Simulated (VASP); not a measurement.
# ZrCu (Pm-3m) in VASP: a series of runs

The runs below take ZrCu through single point, relaxation of cell and atoms, with PBEsol.

Everything below comes from runs of VASP 6.6.1. Logs are shortened: lines on timing, memory, paths and dates and some standing lists are left out, and cuts for length are marked.

**1. The cell of the first run**

Symmetry: Pm-3m, No. 221, cubic system. Conventional cell: a = 3.225 Å, b = 3.225 Å, c = 3.225 Å, α = 90.00°, β = 90.00°, γ = 90.00°. Zr (site symmetry m-3m) has 8 Cu at 2.79 Å and 6 Zr at 3.23 Å within 3.7 Å. Cu (site symmetry m-3m) has 8 Zr at 2.79 Å and 6 Cu at 3.23 Å within 3.7 Å.

**2. Single point, PBEsol**

INCAR reads:

```
SYSTEM = ZrCu
  ALGO = Normal
  EDIFF = 1E-6
  ENCUT = 520
  GGA = PS
  ISIF = 2
  ISMEAR = 0
  LASPH = .TRUE.
  LCHARG = .FALSE.
  LREAL = .FALSE.
  LWAVE = .FALSE.
  NBANDS = 18
  NELM = 100
  PREC = Accurate
  SIGMA = 0.1
```

KPOINTS reads:

```
k-points
0
G
  14 14 14
  0 0 0
```

POSCAR reads:

```
ZrCu
1.0
    3.2250643716      0.0000000000      0.0000000000
    0.0000000000      3.2250643716      0.0000000000
    0.0000000000      0.0000000000      3.2250643716
Zr Cu
1 1
Direct
    0.5000000000      0.5000000000      0.5000000000
    0.0000000000      0.0000000000      0.0000000000
```

Potentials or basis: VASP PAW PBE potentials, release 64 (Zr_sv, Cu).

On the command line:

```
cat potpaw_PBE.64/Zr_sv/POTCAR potpaw_PBE.64/Cu/POTCAR > POTCAR
mpirun -np 1 vasp_std > vasp.out
```

OUTCAR:

```text
SYSTEM = ZrCu
   EDIFF = 1E-6
   ENCUT = 520
   GGA = PS
   ISIF = 2
   ISMEAR = 0
   LASPH = .TRUE.
   LREAL = .FALSE.
   NELM = 100
   PREC = Accurate

 ion  position               nearest neighbor table
   1  0.500  0.500  0.500-   2 2.79   2 2.79   2 2.79   2 2.79   2 2.79   2 2.79   2 2.79   2 2.79

   2  0.000  0.000  0.000-   1 2.79   1 2.79   1 2.79   1 2.79   1 2.79   1 2.79   1 2.79   1 2.79

  LATTYP: Found a simple cubic cell.
 ALAT       =     3.2250643716

  Lattice vectors:

 A1 = (   3.2250643716,   0.0000000000,   0.0000000000)
 A2 = (   0.0000000000,   3.2250643716,   0.0000000000)
 A3 = (   0.0000000000,   0.0000000000,   3.2250643716)

Analysis of symmetry for initial positions (statically):
=====================================================================
 Subroutine PRICEL returns:
 Original cell was already a primitive cell.

 Routine SETGRP: Setting up the symmetry group for a
 simple cubic supercell.

 Subroutine GETGRP returns: Found 48 space group operations
 (whereof 48 operations were pure point group operations)
 out of a pool of 48 trial point group operations.

The static configuration has the point symmetry O_h .

Analysis of symmetry for dynamics (positions and initial velocities):
=====================================================================
 Subroutine PRICEL returns:
 Original cell was already a primitive cell.

 Routine SETGRP: Setting up the symmetry group for a
 simple cubic supercell.

 Subroutine GETGRP returns: Found 48 space group operations
 (whereof 48 operations were pure point group operations)
 out of a pool of 48 trial point group operations.

The dynamic configuration has the point symmetry O_h .

 Subroutine INISYM returns: Found 48 space group operations
 (whereof 48 operations are pure point group operations),
 and found     1 'primitive' translations

----------------------------------------------------------------------------------------

                                     Primitive cell

  volume of cell :      33.5440

  direct lattice vectors                    reciprocal lattice vectors
     3.225064372  0.000000000  0.000000000     0.310071330  0.000000000  0.000000000
     0.000000000  3.225064372  0.000000000     0.000000000  0.310071330  0.000000000
     0.000000000  0.000000000  3.225064372     0.000000000  0.000000000  0.310071330

  length of vectors
     3.225064372  3.225064372  3.225064372     0.310071330  0.310071330  0.310071330

  position of ions in fractional coordinates (direct lattice)
     0.500000000  0.500000000  0.500000000
     0.000000000  0.000000000  0.000000000

  ion indices of the primitive-cell ions
   primitive index   ion index
                 1           1
                 2           2

----------------------------------------------------------------------------------------

 KPOINTS: k-points

Automatic generation of k-mesh.
 Grid dimensions read from file:
 generate k-points for:   14   14   14

 Generating k-lattice:

  Cartesian coordinates                     Fractional coordinates (reciprocal lattice)
     0.022147952  0.000000000  0.000000000     0.071428571  0.000000000  0.000000000
     0.000000000  0.022147952  0.000000000     0.000000000  0.071428571  0.000000000
     0.000000000  0.000000000  0.022147952     0.000000000  0.000000000  0.071428571

  Length of vectors
     0.022147952  0.022147952  0.022147952

  Shift w.r.t. Gamma in fractional coordinates (k-lattice)
     0.000000000  0.000000000  0.000000000

 Subroutine IBZKPT returns following result:
 ===========================================

 Found    120 irreducible k-points:

 Following reciprocal coordinates:
            Coordinates               Weight
  0.000000  0.000000  0.000000      1.000000
  0.071429  0.000000  0.000000      6.000000
  0.142857  0.000000  0.000000      6.000000
  0.214286  0.000000  0.000000      6.000000
  0.285714  0.000000  0.000000      6.000000
  0.357143  0.000000  0.000000      6.000000
[... 16 lines left out ...]
  0.285714  0.214286  0.000000     24.000000
  0.357143  0.214286  0.000000     24.000000
 [... further k-points ...]
   k-points           NKPTS =    120   k-points in BZ     NKDIM =    120   number of bands    NBANDS=     18
   number of dos      NEDOS =    301   number of ions     NIONS =      2
   total plane-waves  NPLWV =  13824
   dimension x,y,z NGX =    24 NGY =   24 NGZ =   24
   dimension x,y,z NGXF=    48 NGYF=   48 NGZF=   48
   ions per type =               1   1
   NGX,Y,Z   is equivalent  to a cutoff of  12.37, 12.37, 12.37 a.u.
   NGXF,Y,Z  is equivalent  to a cutoff of  24.74, 24.74, 24.74 a.u.
 SYSTEM =  ZrCu
   PREC   = accura    normal or accurate (medium, high low for compatibility)
   ISTART =      0    job   : 0-new  1-cont  2-samecut
   ICHARG =      2    charge: 1-file 2-atom 10-const
   ISPIN  =      1    spin polarized calculation?
   LNONCOLLINEAR =      F non collinear calculations
   LSORBIT =      F    spin-orbit coupling
   LASPH  =      T    aspherical Exc in radial PAW
   ENCUT  =  520.0 eV  38.22 Ry    6.18 a.u.   6.00  6.00  6.00*2*pi/ulx,y,z
   NELM   =    100;   NELMIN=  2; NELMDL= -5     # of ELM steps
   EDIFF  = 0.1E-05   stopping-criterion for ELM
   LREAL  =      F    real-space projection
   EDIFFG = 0.1E-04   stopping-criterion for IOM
   NSW    =      0    number of steps for IOM
   IBRION =     -1    ionic relax: 0-MD 1-quasi-New 2-CG
   NFREE  =      0    steps in history (QN), initial steepest desc. (CG)
   ISIF   =      2    stress and relaxation
   ISYM   =      2    0-nonsym 1-usesym 2-fastsym
   POTIM  = 0.5000    time-step for ionic-motion
   TEBEG  =    0.0;   TEEND  =   0.0 temperature during run
   PSTRESS=    0.0 pullay stress
   NELECT =      23.0000    total number of electrons
   NUPDOWN=      -1.0000    fix difference up-down
   EMIN   =  10.00;   EMAX   =-10.00  energy-range for DOS
   EFERMI =   0.00;   METHOD = LEGACY
   ISMEAR =     0;   SIGMA  =   0.10  broadening in eV -4-tet -1-fermi 0-gaus
   EFERMI_NEDOS =   21; number of points for ismear=-14 and -15
   IALGO  =     38    algorithm
   IMIX   =      4    mixing-type and parameters
     AMIX     =   0.40;   BMIX     =  1.00
     AMIX_MAG =   1.60;   BMIX_MAG =  1.00
  volume/ion in A,a.u.               =      16.77       113.18
  Fermi-wavevector in a.u.,A,eV,Ry     =   1.443596  2.728001 28.354132  2.083970
  Thomas-Fermi vector in A             =   2.561986
   LORBIT       =      0    0 simple, 1 ext, 2 COOP (PROOUT), +10 PAW based schemes
   GGA     = PS    functional components
   LHFCALC =     F    Hartree Fock is set to
   AEXX    =    0.0000 exact exchange contribution
   IVDW    =     0    specifies the selected vdW correction
   LEPSILON=     F    determine dielectric tensor
   LRPA    =     F    only Hartree local field effects (RPA)
 non-spin polarized calculation
 Gauss-broadening in eV      SIGMA  =   0.10
  energy-cutoff  :      520.00
  volume of cell :       33.54
 maximum number of plane-waves:       922
 NGX is ok and might be reduce to    24
   NGX = 11   NGY = 11   NGZ = 11

 number of electron      23.0000003 magnetization

 Free energy of the ion-electron system (eV)
  ---------------------------------------------------
  ext. energy  EPLUGINS =         0.00000000
  ---------------------------------------------------
  free energy    TOTEN  =       -13.61517889 eV

  energy without entropy =      -13.60169354  energy(sigma->0) =      -13.60843622

 E-fermi :   8.8926     XC(G=0): -12.0278

 val. band max:        8.8730238620   @ k =   0.5000   0.4286   0.0000
 cond. band min:       8.8948341992   @ k =   0.2143   0.2143   0.1429
 fundamental gap:      0.0218103372
 Fermi energy:         8.8926227467

 k-point     1 :       0.0000    0.0000    0.0000
  band No.  band energies     occupation
      1     -39.7529      2.00000
      2     -17.5832      2.00000
      3     -17.5832      2.00000
      4     -17.5832      2.00000
      5       1.5709      2.00000
      6       4.6451      2.00000
[... 10 lines left out ...]
     17      15.9283      0.00000
     18      15.9283      0.00000

 k-point     2 :       0.0714    0.0000    0.0000
  band No.  band energies     occupation
      1     -39.7506      2.00000
      2     -17.6108      2.00000
      3     -17.5810      2.00000
      4     -17.5810      2.00000
      5       1.6690      2.00000
      6       4.6743      2.00000
[... 10 lines left out ...]
     17      16.3163      0.00000
     18      16.3163      0.00000

 k-point     3 :       0.1429    0.0000    0.0000
  band No.  band energies     occupation
      1     -39.7442      2.00000
      2     -17.6874      2.00000
      3     -17.5748      2.00000
      4     -17.5748      2.00000
      5       1.9558      2.00000
      6       4.7586      2.00000
[... 10 lines left out ...]
     17      17.1879      0.00000
     18      17.1879      0.00000

 k-point     4 :       0.2143    0.0000    0.0000
  band No.  band energies     occupation
      1     -39.7349      2.00000
      2     -17.7963      2.00000
      3     -17.5658      2.00000
      4     -17.5658      2.00000
      5       2.4107      2.00000
      6       4.8878      2.00000
[... 10 lines left out ...]
     17      18.2432      0.00000
     18      18.2432      0.00000

 k-point     5 :       0.2857    0.0000    0.0000
  band No.  band energies     occupation
      1     -39.7245      2.00000
      2     -17.9148      2.00000
      3     -17.5558      2.00000
      4     -17.5558      2.00000
      5       3.0031      2.00000
      6       5.0433      2.00000
[... 10 lines left out ...]
     17      19.3748      0.00000
     18      19.3748      0.00000

 k-point     6 :       0.3571    0.0000    0.0000
  band No.  band energies     occupation
      1     -39.7152      2.00000
      2     -18.0195      2.00000
      3     -17.5468      2.00000
      4     -17.5468      2.00000
      5       3.6904      2.00000
      6       5.1973      2.00000
[... 10 lines left out ...]
     17      19.7019      0.00000
     18      20.5440      0.00000

 k-point     7 :       0.4286    0.0000    0.0000
  band No.  band energies     occupation
      1     -39.7087      2.00000
      2     -18.0909      2.00000
      3     -17.5405      2.00000
      4     -17.5405      2.00000
      5       4.3940      2.00000
      6       5.2582      2.00000
[... 10 lines left out ...]
     17      19.3332      0.00000
     18      21.7244      0.00000

 k-point     8 :       0.5000    0.0000    0.0000
  band No.  band energies     occupation
      1     -39.7064      2.00000
      2     -18.1161      2.00000
      3     -17.5383      2.00000
      4     -17.5383      2.00000
      5       4.8423      2.00000
      6       5.1519      2.00000
[... 10 lines left out ...]
     17      19.2094      0.00000
     18      21.4763      0.00000
[... 229 lines left out ...]
     17      18.6714      0.00000
     18      20.2161      0.00000

 k-point    20 :       0.4286    0.1429    0.0000
  band No.  band energies     occupation
      1     -39.7004      2.00000
      2     -18.0755      2.00000
      3     -17.6370      2.00000
      4     -17.5313      2.00000
      5       4.4548      2.00000
      6       5.1563      2.00000
[... 10 lines left out ...]
     17      19.2022      0.00000
     18      20.1218      0.00000

 k-point    21 :       0.5000    0.1429    0.0000
  band No.  band energies     occupation
      1     -39.6981      2.00000
      2     -18.1004      2.00000
      3     -17.6344      2.00000
      4     -17.5290      2.00000
      5       4.7656      2.00000
      6       5.0827      2.00000
[... 10 lines left out ...]
     17      19.2952      0.00000
     18      20.6187      0.00000

 k-point    22 :       0.2143    0.2143    0.0000
  band No.  band energies     occupation
      1     -39.7173      2.00000
      2     -17.7831      2.00000
      3     -17.7620      2.00000
      4     -17.5477      2.00000
      5       3.1154      2.00000
      6       5.0108      2.00000
[... 10 lines left out ...]
     17      16.7626      0.00000
     18      19.6887      0.00000

 k-point    23 :       0.2857    0.2143    0.0000
  band No.  band energies     occupation
      1     -39.7071      2.00000
      2     -17.8885      2.00000
      3     -17.7581      2.00000
      4     -17.5373      2.00000
      5       3.5724      2.00000
      6       5.0551      2.00000
[... 10 lines left out ...]
     17      17.2075      0.00000
     18      20.4321      0.00000

 k-point    24 :       0.3571    0.2143    0.0000
  band No.  band energies     occupation
      1     -39.6980      2.00000
      2     -17.9898      2.00000
      3     -17.7463      2.00000
      4     -17.5279      2.00000
      5       4.0419      2.00000
      6       5.0680      2.00000
[... 10 lines left out ...]
     17      17.8754      0.00000
     18      20.1836      0.00000

 [... further k-points ...]

------------------------ aborting loop because EDIFF is reached ----------------------------------------

  FORCE on cell =-STRESS in cart. coord.  units (eV):
  Direction    XX          YY          ZZ          XY          YZ          ZX
  --------------------------------------------------------------------------------------
  -------------------------------------------------------------------------------------
  Total        0.0475255      0.0475255      0.0475255     -0.0000000     -0.0000000      0.0000000
  in kB        2.2699817      2.2699817      2.2699817     -0.0000000     -0.0000000      0.0000000
  external PRESSURE =       2.2699817 kB  Pullay stress =       0.0000000 kB

 VOLUME and BASIS-vectors are now :
 -----------------------------------------------------------------------------
  energy-cutoff  :      520.00
  volume of cell :       33.54
      direct lattice vectors                 reciprocal lattice vectors
     3.225064372  0.000000000  0.000000000     0.310071330  0.000000000  0.000000000
     0.000000000  3.225064372  0.000000000     0.000000000  0.310071330  0.000000000
     0.000000000  0.000000000  3.225064372     0.000000000  0.000000000  0.310071330

 POSITION                                       TOTAL-FORCE (eV/Angst)
 -----------------------------------------------------------------------------------
      1.61253      1.61253      1.61253         0.000000      0.000000      0.000000
      0.00000      0.00000      0.00000         0.000000      0.000000      0.000000
 -----------------------------------------------------------------------------------
    total drift:                                0.000000      0.000000     -0.000000

  FREE ENERGIE OF THE ION-ELECTRON SYSTEM (eV)
  ---------------------------------------------------
  free  energy   TOTEN  =       -13.6151788932 eV

  energy  without entropy=      -13.6016935409  energy(sigma->0) =      -13.60843622
```

Wall time 38 s (1 thread of Intel Xeon Platinum 8259CL at 2.50GHz (Skylake/Cascade Lake), shared host); peak memory 0.19 GiB.

What came out:

```yaml
Free_energy: -13.6152 eV
Pressure: 0.2 GPa
Band_gap_on_the_k_mesh: zero (an odd number of electrons rules out a gap without spin polarisation)
```

Levels at points of the mesh, in eV from the Fermi level:
| k point | band 10 | band 11 | band 12 | band 13 | band 14 | band 15 |
| --- | --- | --- | --- | --- | --- | --- |
| (0.00, 0.00, 0.00) | -3.11 | -0.09 | -0.09 | 4.13 | 4.13 | 4.13 |
| (0.50, 0.00, 0.00) | -2.97 | -1.96 | -0.66 | 1.07 | 1.07 | 3.99 |
| (0.50, 0.50, 0.00) | -2.12 | 0.51 | 0.69 | 0.69 | 2.88 | 2.88 |
| (0.50, 0.50, 0.50) | -2.50 | -2.50 | -2.50 | 2.71 | 5.57 | 5.57 |

Caveat: the PAW data sets were made with another functional, which shifts forces and pressure a little.

(Continued in part 2 of 2.)

The gap in the log of VASP goes by the Fermi energy; the results here count the filled bands.